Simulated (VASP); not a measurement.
# PbS (P1) in VASP: further runs

The runs below take PbS through single point, with PBE.

Program: VASP 6.6.1. These are calculated values, not measurements. Logs are shortened: lines on timing, memory, paths and dates and some standing lists are left out, and cuts for length are marked.

### Step 1. The cell of the first run

The typed cell holds 16 atoms: a = 8.388 Å, b = 8.388 Å, c = 8.388 Å, α = 60.00°, β = 60.00°, γ = 60.00°.

### Step 2. Single point, PBE (atoms displaced as by thermal motion)

Input file INCAR:

```
PREC = Accurate
ENCUT = 520
EDIFF = 1E-6
ISMEAR = 0
SIGMA = 0.01
LREAL = Auto
LASPH = True
NELM = 80
ALGO = Normal
ISIF = 2
LWAVE = False
LCHARG = False
GGA = PE
NBANDS = 94
```

Input file KPOINTS:

```
Automatic mesh
0
Gamma
  3 3 3
```

Input file POSCAR:

```
PbS
1.0
    0.0000000000      5.9315000000      5.9315000000
    5.9315000000      0.0000000000      5.9315000000
    5.9315000000      5.9315000000      0.0000000000
Pb S
8 8
Direct
   -0.0040680220     -0.0002482219      0.0001890920
    0.4976245218     -0.0097643075      0.0168518178
   -0.0175096498      0.4914856808      0.0107873282
    0.4850445401      0.5375312110     -0.0095650248
    0.0120874066      0.0176284748      0.4913811591
    0.5112132727     -0.0017676113      0.4894653189
    0.0036937525      0.4924470511      0.5010998429
    0.5165514174      0.4524279736      0.5121910897
    0.2445605140      0.2759446770      0.2386093208
    0.7380452106      0.2698473311      0.2220721769
    0.2358390105      0.7683672536      0.2531727950
    0.7778412527      0.7552296788      0.2335715854
    0.2687640100      0.2754465036      0.7136715293
    0.7131537148      0.2633158897      0.7573266431
    0.2503797969      0.7578325565      0.7396021935
    0.7414465582      0.7649524812      0.7618299872
```

Potentials or basis: VASP PAW PBE potentials, release 64 (Pb_d, S).

Started as:

```bash
> cat potpaw_PBE.64/Pb_d/POTCAR potpaw_PBE.64/S/POTCAR > POTCAR
> mpirun -np 1 vasp_std > vasp.out
```

OUTCAR:

```text
PREC = Accurate
   ENCUT = 520
   EDIFF = 1E-6
   ISMEAR = 0
   LREAL = Auto
   LASPH = True
   NELM = 80
   ISIF = 2
   GGA = PE

 ion  position               nearest neighbor table
   1  0.996  1.000  0.000-  12 2.75  11 2.93  10 2.93  15 2.98  14 3.12  13 3.26   4 3.99   6 4.09
                             3 4.11   5 4.13
   2  0.498  0.990  0.017-  16 2.85  11 2.87  14 2.91  12 2.96   9 3.02  13 3.18   4 3.97   5 4.03
                             6 4.06   8 4.06   3 4.13
   3  0.982  0.491  0.011-  10 2.77  12 2.91  16 2.92   9 2.92  13 3.07  15 3.17   5 4.01   8 4.07
                             4 4.08   1 4.11   2 4.13
   4  0.485  0.538  0.990-  16 2.87  10 2.88  15 2.89  11 2.93   9 2.98  14 3.02   2 3.97   1 3.99
                             6 4.04   3 4.08
   5  0.012  0.018  0.491-  15 2.89  11 2.90   9 2.91  14 3.06  16 3.11  10 3.23   8 3.92   7 3.99
                             3 4.01   2 4.03   6 4.10   1 4.13
   6  0.511  0.998  0.489-  12 2.96  10 2.97  15 2.97  13 2.98  16 2.99   9 3.07   8 3.93   4 4.04
                             2 4.06   1 4.09   5 4.10
   7  0.004  0.492  0.501-  13 2.85   9 2.85  12 2.93  11 3.02  14 3.09  16 3.16   5 3.99
   8  0.517  0.452  0.512-  13 2.54  14 2.64  10 2.84  15 3.18  11 3.23  12 3.35   5 3.92   6 3.93
                             2 4.06   3 4.07
   9  0.245  0.276  0.239-   7 2.85   5 2.91   3 2.92   4 2.98   2 3.02   6 3.07
  10  0.738  0.270  0.222-   3 2.77   8 2.84   4 2.88   1 2.93   6 2.97   5 3.23
  11  0.236  0.768  0.253-   2 2.87   5 2.90   1 2.93   4 2.93   7 3.02   8 3.23
  12  0.778  0.755  0.234-   1 2.75   3 2.91   7 2.93   2 2.96   6 2.96   8 3.35
  13  0.269  0.275  0.714-   8 2.54   7 2.85   6 2.98   3 3.07   2 3.18   1 3.26
  14  0.713  0.263  0.757-   8 2.64   2 2.91   4 3.02   5 3.06   7 3.09   1 3.12
  15  0.250  0.758  0.740-   4 2.89   5 2.89   6 2.97   1 2.98   3 3.17   8 3.18
  16  0.741  0.765  0.762-   2 2.85   4 2.87   3 2.92   6 2.99   5 3.11   7 3.16

  LATTYP: Found a face centered cubic cell.
 ALAT       =    11.8630000000

  Lattice vectors:

 A1 = (   0.0000000000,   5.9315000000,   5.9315000000)
 A2 = (   5.9315000000,   0.0000000000,   5.9315000000)
 A3 = (   5.9315000000,   5.9315000000,   0.0000000000)

Analysis of symmetry for initial positions (statically):
=====================================================================
 Subroutine PRICEL returns:
 Original cell was already a primitive cell.

 Routine SETGRP: Setting up the symmetry group for a
 face centered cubic supercell.

 Subroutine GETGRP returns: Found  1 space group operations
 (whereof  1 operations were pure point group operations)
 out of a pool of 48 trial point group operations.

The static configuration has the point symmetry C_1 .

Analysis of symmetry for dynamics (positions and initial velocities):
=====================================================================
 Subroutine PRICEL returns:
 Original cell was already a primitive cell.

 Routine SETGRP: Setting up the symmetry group for a
 face centered cubic supercell.

 Subroutine GETGRP returns: Found  1 space group operations
 (whereof  1 operations were pure point group operations)
 out of a pool of 48 trial point group operations.

The dynamic configuration has the point symmetry C_1 .

 Subroutine INISYM returns: Found  1 space group operations
 (whereof  1 operations are pure point group operations),
 and found     1 'primitive' translations

----------------------------------------------------------------------------------------

                                     Primitive cell

  volume of cell :     417.3723

  direct lattice vectors                    reciprocal lattice vectors
     0.000000000  5.931500000  5.931500000    -0.084295709  0.084295709  0.084295709
     5.931500000  0.000000000  5.931500000     0.084295709 -0.084295709  0.084295709
     5.931500000  5.931500000  0.000000000     0.084295709  0.084295709 -0.084295709

  length of vectors
     8.388407745  8.388407745  8.388407745     0.146004451  0.146004451  0.146004451

  position of ions in fractional coordinates (direct lattice)
     0.995931978  0.999751778  0.000189092
     0.497624522  0.990235693  0.016851818
     0.982490350  0.491485681  0.010787328
     0.485044540  0.537531211  0.990434975
     0.012087407  0.017628475  0.491381159
     0.511213273  0.998232389  0.489465319
[... 8 lines left out ...]
     0.250379797  0.757832556  0.739602193
     0.741446558  0.764952481  0.761829987

  ion indices of the primitive-cell ions
   primitive index   ion index
                 1           1
                 2           2
                 3           3
                 4           4
                 5           5
                 6           6
[... 8 lines left out ...]
                15          15
                16          16

----------------------------------------------------------------------------------------

 KPOINTS: Automatic mesh

Automatic generation of k-mesh.
 Grid dimensions read from file:
 generate k-points for:    3    3    3

 Generating k-lattice:

  Cartesian coordinates                     Fractional coordinates (reciprocal lattice)
    -0.028098570  0.028098570  0.028098570     0.333333333  0.000000000  0.000000000
     0.028098570 -0.028098570  0.028098570     0.000000000  0.333333333  0.000000000
     0.028098570  0.028098570 -0.028098570     0.000000000  0.000000000  0.333333333

  Length of vectors
     0.048668150  0.048668150  0.048668150

  Shift w.r.t. Gamma in fractional coordinates (k-lattice)
     0.000000000  0.000000000  0.000000000

 Subroutine IBZKPT returns following result:
 ===========================================

 Found     14 irreducible k-points:

 Following reciprocal coordinates:
            Coordinates               Weight
  0.000000  0.000000  0.000000      1.000000
  0.333333  0.000000  0.000000      2.000000
  0.000000  0.333333  0.000000      2.000000
  0.000000  0.000000  0.333333      2.000000
  0.333333  0.333333  0.333333      2.000000
  0.333333  0.333333  0.000000      2.000000
  0.000000  0.333333  0.333333      2.000000
  0.333333  0.000000  0.333333      2.000000
 -0.333333  0.333333  0.000000      2.000000
  0.000000 -0.333333  0.333333      2.000000
  0.333333  0.000000 -0.333333      2.000000
  0.333333  0.333333 -0.333333      2.000000
 -0.333333  0.333333 -0.333333      2.000000
  0.333333 -0.333333 -0.333333      2.000000
   k-points           NKPTS =     14   k-points in BZ     NKDIM =     14   number of bands    NBANDS=     94
   number of dos      NEDOS =    301   number of ions     NIONS =     16
   total plane-waves  NPLWV = 262144
   dimension x,y,z NGX =    64 NGY =   64 NGZ =   64
   dimension x,y,z NGXF=   128 NGYF=  128 NGZF=  128
   ions per type =               8   8
   NGX,Y,Z   is equivalent  to a cutoff of  12.68, 12.68, 12.68 a.u.
   NGXF,Y,Z  is equivalent  to a cutoff of  25.37, 25.37, 25.37 a.u.
 SYSTEM =  unknown system
   PREC   = accura    normal or accurate (medium, high low for compatibility)
   ISTART =      0    job   : 0-new  1-cont  2-samecut
   ICHARG =      2    charge: 1-file 2-atom 10-const
   ISPIN  =      1    spin polarized calculation?
   LNONCOLLINEAR =      F non collinear calculations
   LSORBIT =      F    spin-orbit coupling
   LASPH  =      T    aspherical Exc in radial PAW
   ENCUT  =  520.0 eV  38.22 Ry    6.18 a.u.  15.60 15.60 15.60*2*pi/ulx,y,z
   NELM   =     80;   NELMIN=  2; NELMDL= -5     # of ELM steps
   EDIFF  = 0.1E-05   stopping-criterion for ELM
   LREAL  =      T    real-space projection
   EDIFFG = 0.1E-04   stopping-criterion for IOM
   NSW    =      0    number of steps for IOM
   IBRION =     -1    ionic relax: 0-MD 1-quasi-New 2-CG
   NFREE  =      0    steps in history (QN), initial steepest desc. (CG)
   ISIF   =      2    stress and relaxation
   ISYM   =      2    0-nonsym 1-usesym 2-fastsym
   POTIM  = 0.5000    time-step for ionic-motion
   TEBEG  =    0.0;   TEEND  =   0.0 temperature during run
   PSTRESS=    0.0 pullay stress
   NELECT =     160.0000    total number of electrons
   NUPDOWN=      -1.0000    fix difference up-down
   EMIN   =  10.00;   EMAX   =-10.00  energy-range for DOS
   EFERMI =   0.00;   METHOD = LEGACY
   ISMEAR =     0;   SIGMA  =   0.01  broadening in eV -4-tet -1-fermi 0-gaus
   EFERMI_NEDOS =   21; number of points for ismear=-14 and -15
   IALGO  =     38    algorithm
   IMIX   =      4    mixing-type and parameters
     AMIX     =   0.40;   BMIX     =  1.00
     AMIX_MAG =   1.60;   BMIX_MAG =  1.00
  volume/ion in A,a.u.               =      26.09       176.04
  Fermi-wavevector in a.u.,A,eV,Ry     =   1.189251  2.247359 19.242973  1.414319
  Thomas-Fermi vector in A             =   2.325363
   LORBIT       =      0    0 simple, 1 ext, 2 COOP (PROOUT), +10 PAW based schemes
   GGA     = PE    functional components
   LHFCALC =     F    Hartree Fock is set to
   AEXX    =    0.0000 exact exchange contribution
   IVDW    =     0    specifies the selected vdW correction
   LEPSILON=     F    determine dielectric tensor
   LRPA    =     F    only Hartree local field effects (RPA)
 non-spin polarized calculation
 Gauss-broadening in eV      SIGMA  =   0.01
  energy-cutoff  :      520.00
  volume of cell :      417.37
 maximum number of plane-waves:     11261
 NGX is ok and might be reduce to    64
   NGX = 31   NGY = 31   NGZ = 31

 number of electron     160.0000002 magnetization

 Free energy of the ion-electron system (eV)
  ---------------------------------------------------
  ext. energy  EPLUGINS =         0.00000000
  ---------------------------------------------------
  free energy    TOTEN  =       -69.34241061 eV

  energy without entropy =      -69.34241061  energy(sigma->0) =      -69.34241061

 E-fermi :   5.9032     XC(G=0):  -9.6698

 val. band max:        5.8438554286   @ k =   0.0000   0.0000   0.0000
 cond. band min:       6.2066403974   @ k =   0.0000   0.0000   0.0000
 fundamental gap:      0.3627849687
 Fermi energy:         5.9031838374

 k-point     1 :       0.0000    0.0000    0.0000
  band No.  band energies     occupation
      1     -11.2044      2.00000
      2     -11.1841      2.00000
      3     -11.1608      2.00000
      4     -11.1131      2.00000
      5     -11.1106      2.00000
      6     -11.1009      2.00000
[... 1319 lines left out ...]
     91       9.2433      0.00000
     92       9.3094      0.00000
 [bands above 92 left out]

------------------------ aborting loop because EDIFF is reached ----------------------------------------

  FORCE on cell =-STRESS in cart. coord.  units (eV):
  Direction    XX          YY          ZZ          XY          YZ          ZX
  --------------------------------------------------------------------------------------
  -------------------------------------------------------------------------------------
  Total        6.7524775      8.2123842     10.6019664      0.0249107      0.3565557     -0.0562424
  in kB       25.9209031     31.5250833     40.6980317      0.0956255      1.3687193     -0.2158991
  external PRESSURE =      32.7146727 kB  Pullay stress =       0.0000000 kB

 VOLUME and BASIS-vectors are now :
 -----------------------------------------------------------------------------
  energy-cutoff  :      520.00
  volume of cell :      417.37
      direct lattice vectors                 reciprocal lattice vectors
     0.000000000  5.931500000  5.931500000    -0.084295709  0.084295709  0.084295709
     5.931500000  0.000000000  5.931500000     0.084295709 -0.084295709  0.084295709
     5.931500000  5.931500000  0.000000000     0.084295709  0.084295709 -0.084295709

 POSITION                                       TOTAL-FORCE (eV/Angst)
 -----------------------------------------------------------------------------------
      5.93115      5.90849     11.83740        -0.249460      0.032849      0.165360
      5.97354      3.05162      8.82524        -0.026977      0.000234      0.197460
      2.97923      5.89163      8.74289        -0.119851     -0.033141      0.687243
      9.06313      8.75181      6.06541        -0.232951     -0.031418     -0.189985
      3.01919      2.98632      0.17626        -0.070667      0.223610     -0.365078
      8.82428      5.93553      8.95328         0.044998      0.038047     -0.305681
[... 8 lines left out ...]
      8.88203      5.87208      5.98021         0.037536     -0.380200      0.161543
      9.05611      8.91668      8.93521        -0.239189     -0.316168      0.230529
 -----------------------------------------------------------------------------------
    total drift:                                0.014657     -0.007743     -0.001961

  FREE ENERGIE OF THE ION-ELECTRON SYSTEM (eV)
  ---------------------------------------------------
  free  energy   TOTEN  =       -69.3424106141 eV

  energy  without entropy=      -69.3424106141  energy(sigma->0) =      -69.34241061
```

Wall time 23 min (1 thread of Intel Xeon Platinum 8259CL at 2.50GHz (Skylake/Cascade Lake), shared host); peak memory 0.74 GiB.

Results:

```
Free energy            : -69.3424 eV
Pressure               : 3.3 GPa
Largest force          : 1.700 eV/Å
Band gap on the k mesh : 0.36 eV
```

Forces on the atoms (eV/Å):
```
Pb  -0.249  0.033  0.165
Pb  -0.027  0.000  0.197
Pb  -0.120 -0.033  0.687
Pb  -0.233 -0.031 -0.190
Pb  -0.071  0.224 -0.365
Pb   0.045  0.038 -0.306
Pb   0.232 -0.091  0.101
Pb   0.602 -0.804  1.372
S    0.016  0.278 -0.248
S   -0.113  0.432 -0.235
S   -0.007 -0.195 -0.263
S    0.136 -0.357 -0.236
S    0.068  0.258 -1.501
S   -0.077  0.946  0.431
S    0.038 -0.380  0.162
S   -0.239 -0.316  0.231
```

Stress tensor (GPa, compression positive):
```
 2.59  0.01 -0.02
 0.01  3.15  0.14
-0.02  0.14  4.07
```

Levels at points of the mesh, in eV from the valence-band top:
```csv
k point,band 78,band 79,band 80,band 81,band 82,band 83
"(0.00, 0.00, 0.00)",-0.29,-0.11,0.00,0.36,0.45,0.59
```

Caveat: the cell differs from its parent crystal (atoms displaced as by thermal motion); the cell stands under pressure; spin-orbit coupling is left out, which moves the levels of the heavy elements; forces of over 1 eV/Å act on the atoms, so gaps and moduli don't describe the material at rest.

(Continued in part 2 of 2.)
